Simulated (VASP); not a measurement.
# InClO in VASP: work function with PBE

Aim: the work function of InClO with PBE.

Everything below comes from runs of VASP 6.6.1. Logs are shortened: lines on timing, memory, paths and dates and some standing lists are left out, and cuts for length are marked.

## Step 1: The cell of the first run

The cell holds a slab with vacuum, 12 atoms: a = 3.548 Å, b = 4.100 Å, c = 29.002 Å, α = 90.00°, β = 90.00°, γ = 90.00°.

## Step 2: Work function, PBE (the (0 0 1) slab of InClO, cut from the database cell, not relaxed)

INCAR

```
SYSTEM = InClO
ALGO = Fast ; DIPOL = 0.5 0.5 0.500
EDIFF = 1E-6 ; ENCUT = 520
GGA = PE ; IDIPOL = 3
ISIF = 2 ; ISMEAR = 0
LASPH = .TRUE. ; LCHARG = .TRUE.
LDIPOL = .TRUE. ; LELF = .TRUE.
LREAL = .FALSE. ; LVACPOTAV = .TRUE.
LVHAR = .TRUE. ; LWAVE = .FALSE.
NELM = 60 ; PREC = Accurate
SIGMA = 0.05
```

KPOINTS

```
k-points
0
G
  8 7 1
  0 0 0
```

POSCAR

```
InClO
1.0
    3.5480108900      0.0000000000      0.0000000000
    0.0000000000      4.1000103300      0.0000000000
    0.0000000000      0.0000000000     29.0021375083
Cl In O
4 4 4
Direct
    0.0000000000      0.5000000000      0.2586016289
    0.5000000000      0.0000000000      0.4515656687
    0.0000000000      0.5000000000      0.5484343313
    0.5000000000      0.0000000000      0.7413983711
    0.5000000000      0.5000000000      0.3207422008
    0.0000000000      0.0000000000      0.3894250968
    0.5000000000      0.5000000000      0.6105749032
    0.0000000000      0.0000000000      0.6792577992
    0.5000000000      0.0000000000      0.3421767725
    0.0000000000      0.5000000000      0.3679905251
    0.5000000000      0.0000000000      0.6320094749
    0.0000000000      0.5000000000      0.6578232275
```

Potentials or basis: VASP PAW PBE potentials, release 64 (Cl, In_d, O).

Command:

```
> cat potpaw_PBE.64/Cl/POTCAR potpaw_PBE.64/In_d/POTCAR potpaw_PBE.64/O/POTCAR > POTCAR
> mpirun -np 1 vasp_std > vasp.out
```

OUTCAR:

```text
SYSTEM = InClO
   EDIFF = 1E-6
   ENCUT = 520
   GGA = PE
   ISIF = 2
   ISMEAR = 0
   LASPH = .TRUE.
   LREAL = .FALSE.
   NELM = 60
   PREC = Accurate

 ion  position               nearest neighbor table
   1  0.000  0.500  0.259-   5 2.53   5 2.53
   2  0.500  0.000  0.452-   6 2.53   6 2.53
   3  0.000  0.500  0.548-   7 2.53   7 2.53
   4  0.500  0.000  0.741-   8 2.53   8 2.53
   5  0.500  0.500  0.321-   9 2.14   9 2.14  10 2.24  10 2.24   1 2.53   1 2.53   6 3.36   6 3.36
                             6 3.36   6 3.36
   6  0.000  0.000  0.389-  10 2.14  10 2.14   9 2.24   9 2.24   2 2.53   2 2.53   5 3.36   5 3.36
                             5 3.36   5 3.36
   7  0.500  0.500  0.611-  11 2.14  11 2.14  12 2.24  12 2.24   3 2.53   3 2.53   8 3.36   8 3.36
                             8 3.36   8 3.36
   8  0.000  0.000  0.679-  12 2.14  12 2.14  11 2.24  11 2.24   4 2.53   4 2.53   7 3.36   7 3.36
                             7 3.36   7 3.36
   9  0.500  0.000  0.342-   5 2.14   5 2.14   6 2.24   6 2.24
  10  0.000  0.500  0.368-   6 2.14   6 2.14   5 2.24   5 2.24
  11  0.500  0.000  0.632-   7 2.14   7 2.14   8 2.24   8 2.24
  12  0.000  0.500  0.658-   8 2.14   8 2.14   7 2.24   7 2.24

  LATTYP: Found a simple orthorhombic cell.
 ALAT       =     3.5480108900
 B/A-ratio  =     1.1555799734
 C/A-ratio  =     8.1741963053

  Lattice vectors:

 A1 = (   3.5480108900,   0.0000000000,   0.0000000000)
 A2 = (   0.0000000000,   4.1000103300,   0.0000000000)
 A3 = (   0.0000000000,   0.0000000000,  29.0021375083)

Analysis of symmetry for initial positions (statically):
=====================================================================
 Subroutine PRICEL returns:
 Original cell was already a primitive cell.

 Routine SETGRP: Setting up the symmetry group for a
 simple orthorhombic supercell.

 Subroutine GETGRP returns: Found  8 space group operations
 (whereof  4 operations were pure point group operations)
 out of a pool of  8 trial point group operations.

The static configuration has the point symmetry C_2v.
 The point group associated with its full space group is D_2h.

Analysis of symmetry for dynamics (positions and initial velocities):
=====================================================================
 Subroutine PRICEL returns:
 Original cell was already a primitive cell.

 Routine SETGRP: Setting up the symmetry group for a
 simple orthorhombic supercell.

 Subroutine GETGRP returns: Found  8 space group operations
 (whereof  4 operations were pure point group operations)
[... 138 lines left out ...]
     AMIX_MAG =   1.60;   BMIX_MAG =  1.00
  volume/ion in A,a.u.               =      35.16       237.25
  Fermi-wavevector in a.u.,A,eV,Ry     =   1.026485  1.939776 14.336073  1.053672
  Thomas-Fermi vector in A             =   2.160380
   LORBIT       =      0    0 simple, 1 ext, 2 COOP (PROOUT), +10 PAW based schemes
   GGA     = PE    functional components
   LHFCALC =     F    Hartree Fock is set to
   AEXX    =    0.0000 exact exchange contribution
   IVDW    =     0    specifies the selected vdW correction
   LEPSILON=     F    determine dielectric tensor
   LRPA    =     F    only Hartree local field effects (RPA)
 non-spin polarized calculation
 RMM-DIIS sequential band-by-band and
 Gauss-broadening in eV      SIGMA  =   0.05
  energy-cutoff  :      520.00
  volume of cell :      421.89
 maximum number of plane-waves:     11401
 NGX is ok and might be reduce to    28
   NGX = 13   NGY = 15   NGZ =107

 dipolmoment           0.000000      0.000000      0.000000 electrons x Angstroem

 number of electron     103.9999975 magnetization

 dipolmoment           0.000000      0.000000     -0.000000 electrons x Angstroem

 Free energy of the ion-electron system (eV)
  ---------------------------------------------------
  ext. energy  EPLUGINS =         0.00000000
  ---------------------------------------------------
  free energy    TOTEN  =       -53.93352801 eV

  energy without entropy =      -53.93352801  energy(sigma->0) =      -53.93352801

 E-fermi :  -1.8883     XC(G=0):  -5.5089

 val. band max:       -2.1406934916   @ k =   0.3750   0.4286   0.0000
 cond. band min:       0.5149045775   @ k =   0.0000   0.0000   0.0000
 fundamental gap:      2.6555980691
 Fermi energy:        -1.8883121433

 k-point     1 :       0.0000    0.0000    0.0000
  band No.  band energies     occupation
      1     -19.4887      2.00000
      2     -19.4885      2.00000
      3     -18.7194      2.00000
      4     -18.7193      2.00000
      5     -15.9658      2.00000
      6     -15.9034      2.00000
[... 1289 lines left out ...]
     61       6.6705      0.00000
     62       7.1686      0.00000

------------------------ aborting loop because EDIFF is reached ----------------------------------------

  FORCE on cell =-STRESS in cart. coord.  units (eV):
  Direction    XX          YY          ZZ          XY          YZ          ZX
  --------------------------------------------------------------------------------------
  -------------------------------------------------------------------------------------
  Total        4.1906003      5.0033133      3.9916847      0.0000000      0.0000000      0.0000000
  in kB       15.9142774     19.0006466     15.1588728      0.0000000      0.0000000      0.0000000
  external PRESSURE =      16.6912656 kB  Pullay stress =       0.0000000 kB

 VOLUME and BASIS-vectors are now :
 -----------------------------------------------------------------------------
  energy-cutoff  :      520.00
  volume of cell :      421.89
      direct lattice vectors                 reciprocal lattice vectors
     3.548010890  0.000000000  0.000000000     0.281848064  0.000000000  0.000000000
     0.000000000  4.100010330  0.000000000     0.000000000  0.243901825  0.000000000
     0.000000000  0.000000000 29.002137508     0.000000000  0.000000000  0.034480217

 POSITION                                       TOTAL-FORCE (eV/Angst)
 -----------------------------------------------------------------------------------
      0.00000      2.05001      7.50000         0.000000      0.000000     -0.270049
      1.77401      0.00000     13.09637         0.000000      0.000000      0.209723
      0.00000      2.05001     15.90577         0.000000      0.000000     -0.209723
      1.77401      0.00000     21.50214         0.000000      0.000000      0.270049
      1.77401      2.05001      9.30221         0.000000      0.000000     -0.221280
      0.00000      0.00000     11.29416         0.000000      0.000000      0.216192
      1.77401      2.05001     17.70798         0.000000      0.000000     -0.216192
      0.00000      0.00000     19.69993         0.000000      0.000000      0.221280
      1.77401      0.00000      9.92386         0.000000      0.000000     -0.038818
      0.00000      2.05001     10.67251         0.000000      0.000000      0.038719
      1.77401      0.00000     18.32963         0.000000      0.000000     -0.038719
      0.00000      2.05001     19.07828         0.000000      0.000000      0.038818
 -----------------------------------------------------------------------------------
    total drift:                                0.000000      0.000000      0.000000

  FREE ENERGIE OF THE ION-ELECTRON SYSTEM (eV)
  ---------------------------------------------------
  free  energy   TOTEN  =       -53.9335280076 eV

  energy  without entropy=      -53.9335280076  energy(sigma->0) =      -53.93352801

 vacuum level on the upper side and lower side of the slab         5.533         5.533
```

OSZICAR:

```text
N       E                     dE             d eps       ncg     rms          rms(c)
DAV:   1     0.124319941448E+04    0.12432E+04   -0.46816E+04  2552   0.167E+03
DAV:   2     0.168283045806E+03   -0.10749E+04   -0.10421E+04  2888   0.434E+02
DAV:   3    -0.475869684866E+02   -0.21587E+03   -0.21335E+03  2966   0.224E+02
[... 15 lines left out ...]
RMM:  19    -0.539335188593E+02   -0.10982E-04   -0.15659E-06  1924   0.663E-03    0.116E-03
RMM:  20    -0.539335231828E+02   -0.43236E-05   -0.20583E-06  2087   0.588E-03    0.823E-04
RMM:  21    -0.539335256311E+02   -0.24483E-05   -0.53691E-07  1751   0.434E-03    0.353E-04
RMM:  22    -0.539335276776E+02   -0.20465E-05   -0.41737E-07  1729   0.393E-03    0.746E-04
RMM:  23    -0.539335280076E+02   -0.33006E-06   -0.33420E-07  1645   0.335E-03
   1 F= -.53933528E+02 E0= -.53933528E+02  d E =-.191074E-13
```

stdout:

```text
POSCAR found type information on POSCAR ClInO
 POSCAR found :  3 types and      12 ions
 scaLAPACK will be used
 LDA part: xc-table for (Slater+PW92), standard interpolation
 POSCAR, INCAR and KPOINTS ok, starting setup
 FFT: planning ... GRIDC
 FFT: planning ... GRID_SOFT
 FFT: planning ... GRID
 WAVECAR not read
 entering main loop
 -----------------------------------------------------------------------------
|                                                                             |
|           W    W    AA    RRRRR   N    N  II  N    N   GGGG   !!!           |
|           W    W   A  A   R    R  NN   N  II  NN   N  G    G  !!!           |
|           W    W  A    A  R    R  N N  N  II  N N  N  G       !!!           |
|           W WW W  AAAAAA  RRRRR   N  N N  II  N  N N  G  GGG   !            |
|           WW  WW  A    A  R   R   N   NN  II  N   NN  G    G                |
|           W    W  A    A  R    R  N    N  II  N    N   GGGG   !!!           |
|                                                                             |
|     Did not find any points to average over, which means that no vacuum     |
|     field-free region was found. Please increase the size of  your cell     |
|     in the dimension of the dipole correction to obtain accurate            |
|     workfunction values.                                                    |
|                                                                             |
 -----------------------------------------------------------------------------
```

It took 11 min on 1 thread of Intel Xeon 6975P-C (Granite Rapids), shared host; peak memory 0.67 GiB.

What came out:

* Free energy: -53.9335 eV
* Largest force: 0.270 eV/Å
* Band gap on the k mesh: 2.66 eV, indirect (least direct gap 2.89 eV)
* Ionisation potential of the upper face: 7.67 eV

Forces in eV/Å, atoms in the order of the input:
```
Cl   0.000  0.000 -0.270
Cl   0.000  0.000  0.210
Cl   0.000  0.000 -0.210
Cl   0.000  0.000  0.270
In   0.000  0.000 -0.221
In   0.000  0.000  0.216
In   0.000  0.000 -0.216
In   0.000  0.000  0.221
O    0.000  0.000 -0.039
O    0.000  0.000  0.039
O    0.000  0.000 -0.039
O    0.000  0.000  0.039
```

Levels at points of the mesh, in eV from the valence-band top:
| k point | band 48 | band 49 | band 50 | band 51 | band 52 | band 53 | band 54 | band 55 | band 56 | band 57 |
| --- | --- | --- | --- | --- | --- | --- | --- | --- | --- | --- |
| (0.00, 0.00, 0.00) | -0.55 | -0.55 | -0.48 | -0.24 | -0.23 | 2.66 | 2.92 | 4.77 | 4.97 | 6.56 |
| (0.50, 0.00, 0.00) | -0.56 | -0.56 | -0.56 | -0.45 | -0.45 | 4.65 | 4.65 | 4.67 | 4.67 | 8.21 |

Caveat: spin-orbit coupling is left out, which moves the levels of the heavy elements.
